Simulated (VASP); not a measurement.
# ZrTiN2 (P1) in VASP: notebook, part 2 of 2

VASP 6.6.1.

## 5. Single point, r2SCAN

This run uses another cell than the first one, of 11.18 Å³/atom, 1.005 times its volume.

POSCAR reads:

```
ZrTiN2
1.0
    3.1639958167      0.0000000000      0.0000000000
    0.0000000000      3.1639958167      0.0000000000
    0.0000000000      0.0000000000      4.4670804130
Zr Ti N
1 1 2
Direct
    0.0034700000      0.9957600000      0.9929000000
    0.4864900000      0.5026800000      0.5056400000
    0.0114700000      0.9995200000      0.5016400000
    0.4962700000      0.5006900000      0.9952100000
```

INCAR.step1 reads:

```
SYSTEM = ZrTiN2
PREC     = Accurate       ! precision mode
ENCUT    = 520            ! plane-wave cutoff, eV
ISMEAR   = -1             ! smearing method
SIGMA    = 0.15           ! smearing width, eV
LREAL    = .False.        ! projectors in reciprocal space
LASPH    = .True.         ! aspherical terms in the spheres
NELM     = 100            ! most SCF steps
NBANDS   = 25             ! bands
GGA      = PE             ! functional
ALGO     = Normal         ! electronic algorithm
EDIFF    = 1E-4           ! SCF threshold, eV
LWAVE    = .True.         ! write WAVECAR
LCHARG   = .False.        ! write CHGCAR
```

INCAR.step2 reads:

```
SYSTEM = ZrTiN2
PREC     = Accurate       ! precision mode
ENCUT    = 520            ! plane-wave cutoff, eV
EDIFF    = 1E-7           ! SCF threshold, eV
ISMEAR   = -1             ! smearing method
SIGMA    = 0.15           ! smearing width, eV
LREAL    = .False.        ! projectors in reciprocal space
LASPH    = .True.         ! aspherical terms in the spheres
NELM     = 100            ! most SCF steps
ALGO     = Normal         ! electronic algorithm
ISIF     = 2              ! what is computed and relaxed
LWAVE    = .False.        ! write WAVECAR
LCHARG   = .False.        ! write CHGCAR
METAGGA  = R2SCAN         ! meta-GGA
LMIXTAU  = .True.       
NBANDS   = 25             ! bands
ISTART   = 1
```

KPOINTS reads:

```
regular mesh
0
Gamma
  5 5 4
  0 0 0
```

Potentials or basis: VASP PAW PBE potentials, release 64 (Zr_sv, Ti_sv, N).

Started as:

```console
$ cat potpaw_PBE.64/Zr_sv/POTCAR potpaw_PBE.64/Ti_sv/POTCAR potpaw_PBE.64/N/POTCAR > POTCAR
$ cp INCAR.step1 INCAR
$ mpirun -np 1 vasp_std > vasp.out
$ cp INCAR.step2 INCAR
$ mpirun -np 1 vasp_std > vasp.out
```

OUTCAR:

```text
SYSTEM = ZrTiN2
   PREC = Accurate
   ENCUT = 520
   EDIFF = 1E-7
   ISMEAR = -1
   LREAL = .False.
   LASPH = .True.
   NELM = 100
   ISIF = 2
   METAGGA = R2SCAN
   ISTART = 1

 ion  position               nearest neighbor table
   1  0.003  0.996  0.993-   3 2.19   4 2.21   4 2.23   4 2.24   4 2.26   3 2.27   2 3.08   2 3.11
                             2 3.14   2 3.16   2 3.16   2 3.19   2 3.22   2 3.24
   2  0.486  0.503  0.506-   3 2.17   4 2.19   3 2.19   4 2.28   3 2.29   3 2.30   1 3.08   1 3.11
                             1 3.14   1 3.16   1 3.16   1 3.19   1 3.22   1 3.24
   3  0.011  1.000  0.502-   2 2.17   2 2.19   1 2.19   1 2.27   2 2.29   2 2.30
   4  0.496  0.501  0.995-   2 2.19   1 2.21   1 2.23   1 2.24   1 2.26   2 2.28

  LATTYP: Found a simple tetragonal cell.
 ALAT       =     3.1639958167
 C/A-ratio  =     1.4118477621

  Lattice vectors:

 A1 = (   3.1639958167,   0.0000000000,   0.0000000000)
 A2 = (   0.0000000000,   3.1639958167,   0.0000000000)
 A3 = (   0.0000000000,   0.0000000000,   4.4670804130)

Analysis of symmetry for initial positions (statically):
=====================================================================
 Subroutine PRICEL returns:
 Original cell was already a primitive cell.

 Routine SETGRP: Setting up the symmetry group for a
 simple tetragonal supercell.

 Subroutine GETGRP returns: Found  1 space group operations
 (whereof  1 operations were pure point group operations)
 out of a pool of 16 trial point group operations.

The static configuration has the point symmetry C_1 .

Analysis of symmetry for dynamics (positions and initial velocities):
=====================================================================
 Subroutine PRICEL returns:
 Original cell was already a primitive cell.

 Routine SETGRP: Setting up the symmetry group for a
 simple tetragonal supercell.

[... 119 lines left out ...]
   NELECT =      34.0000    total number of electrons
   NUPDOWN=      -1.0000    fix difference up-down
   EMIN   =  10.00;   EMAX   =-10.00  energy-range for DOS
   EFERMI =   0.00;   METHOD = LEGACY
   ISMEAR =    -1;   SIGMA  =   0.15  broadening in eV -4-tet -1-fermi 0-gaus
   EFERMI_NEDOS =   21; number of points for ismear=-14 and -15
   IALGO  =     38    algorithm
   IMIX   =      4    mixing-type and parameters
     AMIX     =   0.40;   BMIX     =  1.00
     AMIX_MAG =   1.60;   BMIX_MAG =  1.00
  volume/ion in A,a.u.               =      11.18        75.45
  Fermi-wavevector in a.u.,A,eV,Ry     =   1.494179  2.823589 30.375969  2.232571
  Thomas-Fermi vector in A             =   2.606485
   LORBIT       =      0    0 simple, 1 ext, 2 COOP (PROOUT), +10 PAW based schemes
   METAGGA = R2SCAN    functional components
   LHFCALC =     F    Hartree Fock is set to
   AEXX    =    0.0000 exact exchange contribution
   IVDW    =     0    specifies the selected vdW correction
   LEPSILON=     F    determine dielectric tensor
   LRPA    =     F    only Hartree local field effects (RPA)
 non-spin polarized calculation
  energy-cutoff  :      520.00
  volume of cell :       44.72
 maximum number of plane-waves:      1229
   NGX = 11   NGY = 11   NGZ = 17

 number of electron      34.0000000 magnetization

 Free energy of the ion-electron system (eV)
  ---------------------------------------------------
  ext. energy  EPLUGINS =         0.00000000
  ---------------------------------------------------
  free energy    TOTEN  =       -61.57745676 eV

  energy without entropy =      -61.46550131  energy(sigma->0) =      -61.52147903

 E-fermi :  11.3790     XC(G=0): -13.3274

 val. band max:       11.2065613773   @ k =   0.2000   0.0000   0.0000
 cond. band min:      11.4401268377   @ k =   0.2000   0.2000   0.0000
 fundamental gap:      0.2335654604
 Fermi energy:        11.3790213031

 k-point     1 :       0.0000    0.0000    0.0000
  band No.  band energies     occupation
      1     -49.0404      2.00000
      2     -39.7503      2.00000
      3     -24.2664      2.00000
      4     -24.1913      2.00000
      5     -24.1904      2.00000
      6     -17.2492      2.00000
[... 661 lines left out ...]
     24      15.0596      0.00000
     25      15.9764      0.00000

 [... further k-points ...]
[... 5 lines left out ...]
  --------------------------------------------------------------------------------------
  -------------------------------------------------------------------------------------
  Total       -1.4123360     -1.4365702     -0.9633649     -0.0358073      0.0136985     -0.0316282
  in kB      -50.6002948    -51.4685426    -34.5148382     -1.2828821      0.4907800     -1.1331570
  external PRESSURE =     -45.5278919 kB  Pullay stress =       0.0000000 kB

 VOLUME and BASIS-vectors are now :
 -----------------------------------------------------------------------------
  energy-cutoff  :      520.00
  volume of cell :       44.72
      direct lattice vectors                 reciprocal lattice vectors
     3.163995817  0.000000000  0.000000000     0.316056044  0.000000000  0.000000000
     0.000000000  3.163995817  0.000000000     0.000000000  0.316056044  0.000000000
     0.000000000  0.000000000  4.467080413     0.000000000  0.000000000  0.223859861

 POSITION                                       TOTAL-FORCE (eV/Angst)
 -----------------------------------------------------------------------------------
      0.01098      3.15058      4.43536        -0.262195      0.234977      0.554690
      1.53925      1.59048      2.25873         0.379108     -0.081538     -0.405466
      0.03629      3.16248      2.24087        -0.307571     -0.010552     -0.294807
      1.57020      1.58418      4.44568         0.190659     -0.142887      0.145582
 -----------------------------------------------------------------------------------
    total drift:                                0.001543      0.000070      0.004729

  FREE ENERGIE OF THE ION-ELECTRON SYSTEM (eV)
  ---------------------------------------------------
  free  energy   TOTEN  =       -61.5774567594 eV

  energy  without entropy=      -61.4655013101  energy(sigma->0) =      -61.52147903
```

OUTCAR.step1:

```text
SYSTEM = ZrTiN2
   PREC = Accurate
   ENCUT = 520
   ISMEAR = -1
   LREAL = .False.
   LASPH = .True.
[... 903 lines left out ...]
      1.53925      1.59048      2.25873         0.359236     -0.078535     -0.387162
      0.03629      3.16248      2.24087        -0.286565     -0.010206     -0.295014
      1.57020      1.58418      4.44568         0.188499     -0.141186      0.140216
 -----------------------------------------------------------------------------------
    total drift:                               -0.001256      0.000255     -0.000764

  FREE ENERGIE OF THE ION-ELECTRON SYSTEM (eV)
  ---------------------------------------------------
  free  energy   TOTEN  =       -39.7572603960 eV

  energy  without entropy=      -39.6422745000  energy(sigma->0) =      -39.69976745
```

It took 2.6 min on 1 thread of AMD EPYC 9R45 (Zen 5), shared host; peak memory 0.17 GiB.

Results:

```yaml
Free_energy: -61.5775 eV
Pressure: -4.6 GPa
Largest_force: 0.657 eV/Å
Band_gap_on_the_k_mesh: none (metal or under the smearing width)
```

Forces on the atoms (eV/Å):
```
Zr  -0.262  0.235  0.555
Ti   0.379 -0.082 -0.405
N   -0.308 -0.011 -0.295
N    0.191 -0.143  0.146
```

Caveat: the k mesh is coarse (spacing up to 0.40 Å⁻¹), so the values aren't converged; the PAW data sets were made with another functional, which shifts forces and pressure a little.
